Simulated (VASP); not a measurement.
# Si (I4_1/amd) in VASP: further runs

Runs on Si. Level: r2SCAN. Tasks: single point.

All numbers are computed with VASP 6.6.1; they aren't measurements. Logs are shortened: lines on timing, memory, paths and dates and some standing lists are left out, and cuts for length are marked.

### 1 The cell of the first run

The structure is tetragonal, space group I4_1/amd (No. 141). The conventional cell has a = 4.562 Å, b = 4.562 Å, c = 2.513 Å, α = 90.00°, β = 90.00°, γ = 90.00°. Si (site symmetry -4m2) has 10 Si at 2.37 to 2.96 Å within 3.1 Å.

### 2 Single point, r2SCAN (strain -0.050 along x and y, -0.050 along z)

File POSCAR:

```
Si
1.0
   -2.2811409569      2.2811409569      1.2562530094
    2.2811409569     -2.2811409569      1.2562530094
    2.2811409569      2.2811409569     -1.2562530094
Si
2
Direct
    0.2500000000      0.7500000000      0.5000000000
    0.5000000000      0.5000000000      0.0000000000
```

File INCAR.step1:

```
ALGO     = Normal         # electronic algorithm
EDIFF    = 1E-4           # SCF threshold, eV
ENCUT    = 520            # plane-wave cutoff, eV
GGA      = PE             # functional
ISMEAR   = 0              # smearing method
LASPH    = True           # aspherical terms in the spheres
LCHARG   = False          # write CHGCAR
LREAL    = False          # projectors in reciprocal space
LWAVE    = True           # write WAVECAR
NBANDS   = 11             # bands
NELM     = 80             # most SCF steps
PREC     = Accurate       # precision mode
SIGMA    = 0.15           # smearing width, eV
```

File INCAR.step2:

```
ALGO     = Normal         # electronic algorithm
EDIFF    = 1E-6           # SCF threshold, eV
ENCUT    = 520            # plane-wave cutoff, eV
ISIF     = 2              # what is computed and relaxed
ISMEAR   = 0              # smearing method
ISTART   = 1            
LASPH    = True           # aspherical terms in the spheres
LCHARG   = False          # write CHGCAR
LMIXTAU  = True         
LREAL    = False          # projectors in reciprocal space
LWAVE    = False          # write WAVECAR
METAGGA  = R2SCAN         # meta-GGA
NBANDS   = 11             # bands
NELM     = 80             # most SCF steps
PREC     = Accurate       # precision mode
SIGMA    = 0.15           # smearing width, eV
```

File KPOINTS:

```
k-points
0
Gamma
  26 26 26
```

Potentials or basis: VASP PAW PBE potentials, release 64 (Si).

On the command line:

```
> cat potpaw_PBE.64/Si/POTCAR > POTCAR
> cp INCAR.step1 INCAR
> mpirun -np 1 vasp_std > vasp.out
> cp INCAR.step2 INCAR
> mpirun -np 1 vasp_std > vasp.out
```

OUTCAR:

```text
EDIFF = 1E-6
   ENCUT = 520
   ISIF = 2
   ISMEAR = 0
   ISTART = 1
   LASPH = True
   LREAL = False
   METAGGA = R2SCAN
   NELM = 80
   PREC = Accurate

 ion  position               nearest neighbor table
   1  0.250  0.750  0.500-   2 2.37   2 2.37   2 2.37   2 2.37   2 2.96   2 2.96   2 2.96   2 2.96

   2  0.500  0.500  0.000-   1 2.37   1 2.37   1 2.37   1 2.37   1 2.96   1 2.96   1 2.96   1 2.96

  LATTYP: Found a body centered tetragonal cell.
 ALAT       =     4.5622819138
 C/A-ratio  =     0.5507125746

  Lattice vectors:

 A1 = (  -2.2811409569,   2.2811409569,   1.2562530094)
 A2 = (   2.2811409569,  -2.2811409569,   1.2562530094)
 A3 = (   2.2811409569,   2.2811409569,  -1.2562530094)

Analysis of symmetry for initial positions (statically):
=====================================================================
 Subroutine PRICEL returns:
 Original cell was already a primitive cell.

 Routine SETGRP: Setting up the symmetry group for a
 body centered tetragonal supercell.

 Subroutine GETGRP returns: Found 16 space group operations
 (whereof  8 operations were pure point group operations)
 out of a pool of 16 trial point group operations.

The static configuration has the point symmetry D_2d.
 The point group associated with its full space group is D_4h.

Analysis of symmetry for dynamics (positions and initial velocities):
=====================================================================
 Subroutine PRICEL returns:
 Original cell was already a primitive cell.

 Routine SETGRP: Setting up the symmetry group for a
 body centered tetragonal supercell.

 Subroutine GETGRP returns: Found 16 space group operations
 (whereof  8 operations were pure point group operations)
 out of a pool of 16 trial point group operations.

The dynamic configuration has the point symmetry D_2d.
 The point group associated with its full space group is D_4h.

 Subroutine INISYM returns: Found 16 space group operations
 (whereof  8 operations are pure point group operations),
 and found     1 'primitive' translations

----------------------------------------------------------------------------------------

                                     Primitive cell

  volume of cell :      26.1482

  direct lattice vectors                    reciprocal lattice vectors
    -2.281140957  2.281140957  1.256253009     0.000000000  0.219188559  0.398008997
     2.281140957 -2.281140957  1.256253009     0.219188559  0.000000000  0.398008997
     2.281140957  2.281140957 -1.256253009     0.219188559  0.219188559  0.000000000

  length of vectors
     3.461990721  3.461990721  3.461990721     0.454372959  0.454372959  0.309979433

  position of ions in fractional coordinates (direct lattice)
     0.250000000  0.750000000  0.500000000
     0.500000000  0.500000000  0.000000000

  ion indices of the primitive-cell ions
   primitive index   ion index
                 1           1
                 2           2

----------------------------------------------------------------------------------------

 KPOINTS: k-points

Automatic generation of k-mesh.
 Grid dimensions read from file:
 generate k-points for:   26   26   26

 Generating k-lattice:

  Cartesian coordinates                     Fractional coordinates (reciprocal lattice)
     0.000000000  0.008430329  0.015308038     0.038461538 -0.000000000  0.000000000
     0.008430329  0.000000000  0.015308038    -0.000000000  0.038461538  0.000000000
     0.008430329  0.008430329  0.000000000     0.000000000  0.000000000  0.038461538

  Length of vectors
     0.017475883  0.017475883  0.011922286

  Shift w.r.t. Gamma in fractional coordinates (k-lattice)
     0.000000000  0.000000000  0.000000000

 Subroutine IBZKPT returns following result:
 ===========================================

 Found   1330 irreducible k-points:

 Following reciprocal coordinates:
            Coordinates               Weight
  0.000000  0.000000  0.000000      1.000000
  0.038462  0.000000 -0.000000      8.000000
  0.076923  0.000000 -0.000000      8.000000
  0.115385  0.000000 -0.000000      8.000000
  0.153846  0.000000  0.000000      8.000000
  0.192308  0.000000  0.000000      8.000000
[... 16 lines left out ...]
  0.346154  0.038462  0.000000     16.000000
  0.384615  0.038462  0.000000     16.000000
 [... further k-points ...]
   k-points           NKPTS =   1330   k-points in BZ     NKDIM =   1330   number of bands    NBANDS=     11
   number of dos      NEDOS =    301   number of ions     NIONS =      2
   total plane-waves  NPLWV =  21952
   dimension x,y,z NGX =    28 NGY =   28 NGZ =   28
   dimension x,y,z NGXF=    56 NGYF=   56 NGZF=   56
   ions per type =               2
   NGX,Y,Z   is equivalent  to a cutoff of  13.45, 13.45, 13.45 a.u.
   NGXF,Y,Z  is equivalent  to a cutoff of  26.89, 26.89, 26.89 a.u.
 SYSTEM =  unknown system
   PREC   = accura    normal or accurate (medium, high low for compatibility)
   ISTART =      1    job   : 0-new  1-cont  2-samecut
   ICHARG =      0    charge: 1-file 2-atom 10-const
   ISPIN  =      1    spin polarized calculation?
   LNONCOLLINEAR =      F non collinear calculations
   LSORBIT =      F    spin-orbit coupling
   LASPH  =      T    aspherical Exc in radial PAW
   ENCUT  =  520.0 eV  38.22 Ry    6.18 a.u.   6.44  6.44  6.44*2*pi/ulx,y,z
   NELM   =     80;   NELMIN=  2; NELMDL=  0     # of ELM steps
   EDIFF  = 0.1E-05   stopping-criterion for ELM
   LREAL  =      F    real-space projection
   EDIFFG = 0.1E-04   stopping-criterion for IOM
   NSW    =      0    number of steps for IOM
   IBRION =     -1    ionic relax: 0-MD 1-quasi-New 2-CG
   NFREE  =      0    steps in history (QN), initial steepest desc. (CG)
   ISIF   =      2    stress and relaxation
   ISYM   =      2    0-nonsym 1-usesym 2-fastsym
   POTIM  = 0.5000    time-step for ionic-motion
   TEBEG  =    0.0;   TEEND  =   0.0 temperature during run
   PSTRESS=    0.0 pullay stress
   NELECT =       8.0000    total number of electrons
   NUPDOWN=      -1.0000    fix difference up-down
   EMIN   =  10.00;   EMAX   =-10.00  energy-range for DOS
   EFERMI =   0.00;   METHOD = LEGACY
   ISMEAR =     0;   SIGMA  =   0.15  broadening in eV -4-tet -1-fermi 0-gaus
   EFERMI_NEDOS =   21; number of points for ismear=-14 and -15
   IALGO  =     38    algorithm
   IMIX   =      4    mixing-type and parameters
     AMIX     =   0.40;   BMIX     =  1.00
     AMIX_MAG =   1.60;   BMIX_MAG =  1.00
  volume/ion in A,a.u.               =      13.07        88.23
  Fermi-wavevector in a.u.,A,eV,Ry     =   1.103124  2.084602 16.556696  1.216883
  Thomas-Fermi vector in A             =   2.239577
   LORBIT       =      0    0 simple, 1 ext, 2 COOP (PROOUT), +10 PAW based schemes
   METAGGA = R2SCAN    functional components
   LHFCALC =     F    Hartree Fock is set to
   AEXX    =    0.0000 exact exchange contribution
   IVDW    =     0    specifies the selected vdW correction
   LEPSILON=     F    determine dielectric tensor
   LRPA    =     F    only Hartree local field effects (RPA)
 non-spin polarized calculation
 Gauss-broadening in eV      SIGMA  =   0.15
  energy-cutoff  :      520.00
  volume of cell :       26.15
 maximum number of plane-waves:       725
 NGX is ok and might be reduce to    28
   NGX = 13   NGY = 13   NGZ = 13

 number of electron       7.9999999 magnetization

 Free energy of the ion-electron system (eV)
  ---------------------------------------------------
  ext. energy  EPLUGINS =         0.00000000
  ---------------------------------------------------
  free energy    TOTEN  =       -16.40621375 eV

  energy without entropy =      -16.39909120  energy(sigma->0) =      -16.40265248

 E-fermi :  11.2420     XC(G=0): -12.1958

 val. band max:       11.2361713047   @ k =  -0.1154  -0.1154   0.0385
 cond. band min:      11.2446417299   @ k =  -0.2308   0.4231   0.2308
 fundamental gap:      0.0084704252
 Fermi energy:        11.2419649701

 k-point     1 :       0.0000    0.0000    0.0000
  band No.  band energies     occupation
      1      -4.7596      2.00000
      2       8.1365      2.00000
      3       8.1365      2.00000
      4       9.7811      2.00000
      5      12.3415      0.00000
      6      19.6485      0.00000
      7      22.0782      0.00000
      8      22.0782      0.00000
      9      22.3550      0.00000
     10      22.9001      0.00000
     11      24.1493      0.00000

 k-point     2 :       0.0385    0.0000   -0.0000
  band No.  band energies     occupation
      1      -4.7128      2.00000
      2       8.0268      2.00000
      3       8.1084      2.00000
      4       9.9659      2.00000
      5      12.4557      0.00000
      6      19.4346      0.00000
      7      21.2928      0.00000
      8      22.0107      0.00000
      9      22.0938      0.00000
     10      23.6363      0.00000
     11      23.8722      0.00000

 k-point     3 :       0.0769    0.0000   -0.0000
  band No.  band energies     occupation
      1      -4.5726      2.00000
      2       7.7965      2.00000
      3       8.0369      2.00000
      4      10.4180      2.00000
      5      12.7844      0.00000
      6      18.8685      0.00000
      7      19.9602      0.00000
      8      21.7090      0.00000
      9      21.8387      0.00000
     10      22.6303      0.00000
     11      24.5339      0.00000

 k-point     4 :       0.1154    0.0000   -0.0000
  band No.  band energies     occupation
      1      -4.3391      2.00000
      2       7.5639      2.00000
      3       7.9513      2.00000
      4      11.0044      1.97490
      5      13.2952      0.00000
      6      18.0575      0.00000
      7      18.5339      0.00000
      8      20.9735      0.00000
      9      21.1533      0.00000
     10      21.7507      0.00000
     11      23.9713      0.00000
[... 239 lines left out ...]
 k-point    22 :       0.3077    0.0385   -0.0000
  band No.  band energies     occupation
      1      -1.1802      2.00000
      2       7.6274      2.00000
      3       8.5376      2.00000
      4       8.8355      2.00000
      5      12.1084      0.00000
      6      14.0249      0.00000
      7      16.8472      0.00000
      8      17.3927      0.00000
      9      18.6192      0.00000
     10      19.0129      0.00000
     11      25.5847      0.00000

 k-point    23 :       0.3462    0.0385    0.0000
  band No.  band energies     occupation
      1      -0.3327      2.00000
      2       7.0946      2.00000
      3       7.9598      2.00000
      4       8.9641      2.00000
      5      11.3468      0.32308
      6      13.2379      0.00000
      7      16.9725      0.00000
      8      17.6585      0.00000
      9      18.7974      0.00000
     10      20.2060      0.00000
     11      26.2176      0.00000

 k-point    24 :       0.3846    0.0385    0.0000
  band No.  band energies     occupation
      1       0.6006      2.00000
      2       5.7721      2.00000
      3       8.2309      2.00000
      4       9.0839      2.00000
      5      10.7264      2.00000
      6      12.5775      0.00000
      7      16.6972      0.00000
      8      17.8589      0.00000
      9      19.6510      0.00000
     10      21.5229      0.00000
     11      26.6142      0.00000

 [... further k-points ...]
[... 5 lines left out ...]
  --------------------------------------------------------------------------------------
  -------------------------------------------------------------------------------------
  Total        4.0285217      4.0285217      3.5901642      0.0000000     -0.0000000      0.0000000
  in kB      246.8396584    246.8396584    219.9801761      0.0000000     -0.0000000      0.0000000
  external PRESSURE =     237.8864976 kB  Pullay stress =       0.0000000 kB

 VOLUME and BASIS-vectors are now :
 -----------------------------------------------------------------------------
  energy-cutoff  :      520.00
  volume of cell :       26.15
      direct lattice vectors                 reciprocal lattice vectors
    -2.281140957  2.281140957  1.256253009     0.000000000  0.219188559  0.398008997
     2.281140957 -2.281140957  1.256253009     0.219188559  0.000000000  0.398008997
     2.281140957  2.281140957 -1.256253009     0.219188559  0.219188559  0.000000000

 POSITION                                       TOTAL-FORCE (eV/Angst)
 -----------------------------------------------------------------------------------
      2.28114      0.00000      0.62813        -0.000000      0.000000     -0.000000
      0.00000      0.00000      1.25625         0.000000     -0.000000      0.000000
 -----------------------------------------------------------------------------------
    total drift:                                0.000000      0.000000      0.000000

  FREE ENERGIE OF THE ION-ELECTRON SYSTEM (eV)
  ---------------------------------------------------
  free  energy   TOTEN  =       -16.4062137544 eV

  energy  without entropy=      -16.3990911964  energy(sigma->0) =      -16.40265248
```

Wall time 18 min (1 thread of Intel Xeon 6975P-C, shared host); peak memory 0.41 GiB.

What came out:

| Property | Result |
| --- | --- |
| Free energy | -16.4062 eV |
| Pressure | 23.8 GPa |
| Band gap on the k mesh | zero (band 4 reaches 14.07 eV, above the bottom of band 5 at 5.93 eV) |

Caveat: the cell differs from its parent crystal (strain -0.050 along x and y, -0.050 along z); the PAW data sets were made with another functional, which shifts forces and pressure a little.

### 3 Single point, r2SCAN (strain -0.050 along x and y, -0.025 along z)

File POSCAR:

```
Si
1.0
   -2.2811409569      2.2811409569      1.2893122991
    2.2811409569     -2.2811409569      1.2893122991
    2.2811409569      2.2811409569     -1.2893122991
Si
2
Direct
    0.2500000000      0.7500000000      0.5000000000
    0.5000000000      0.5000000000      0.0000000000
```

File INCAR.step1:

```
SYSTEM = Si
ALGO = Normal
EDIFF = 1E-4
ENCUT = 520
GGA = PE
ISMEAR = 0
LASPH = .TRUE.
LCHARG = .FALSE.
LREAL = .FALSE.
LWAVE = .TRUE.
NBANDS = 11
NELM = 100
PREC = Accurate
SIGMA = 0.15
```

File INCAR.step2:

```
SYSTEM = Si
ALGO = Normal
EDIFF = 1E-6
ENCUT = 520
ISIF = 2
ISMEAR = 0
ISTART = 1
LASPH = .TRUE.
LCHARG = .TRUE.
LELF = .TRUE.
LMIXTAU = .TRUE.
LREAL = .FALSE.
LVHAR = .TRUE.
LWAVE = .FALSE.
METAGGA = R2SCAN
NBANDS = 11
NELM = 100
PREC = Accurate
SIGMA = 0.15
```

File KPOINTS:

```
k-points
0
G
  26 26 26
  0 0 0
```

Potentials or basis: VASP PAW PBE potentials, release 64 (Si).

On the command line:

```
> cat potpaw_PBE.64/Si/POTCAR > POTCAR
> cp INCAR.step1 INCAR
> mpirun -np 1 vasp_std > vasp.out
> cp INCAR.step2 INCAR
> mpirun -np 1 vasp_std > vasp.out
```

Wall time 18 min (1 thread of Intel Xeon 6975P-C, shared host); peak memory 0.42 GiB.

Results (log left out):

- Free energy: -16.4846 eV
- Pressure: 19.3 GPa
- Band gap on the k mesh: zero (band 4 reaches 13.91 eV, above the bottom of band 5 at 5.69 eV)

Stress tensor (GPa, compression positive):
```
21.57  0.00  0.00
 0.00 21.57  0.00
 0.00  0.00 14.70
```

Levels at points of the mesh, in eV from the Fermi level:
```
           k point  band 2  band 3  band 4  band 5  band 6  band 7
(0.00, 0.00, 0.00)   -2.88   -2.88   -1.13    1.32    8.24   10.70
(0.50, 0.00, 0.00)   -8.03   -2.47   -2.26   -1.28    0.74    5.50
(0.50, 0.50, 0.00)  -12.12    0.36    0.36    3.35    3.35    9.37
(0.50, 0.50, 0.50)   -9.04   -8.04   -8.04    5.99    5.99   16.05
```

Caveat: the cell differs from its parent crystal (strain -0.050 along x and y, -0.025 along z); the PAW data sets were made with another functional, which shifts forces and pressure a little.

[end of part 1 of 2]
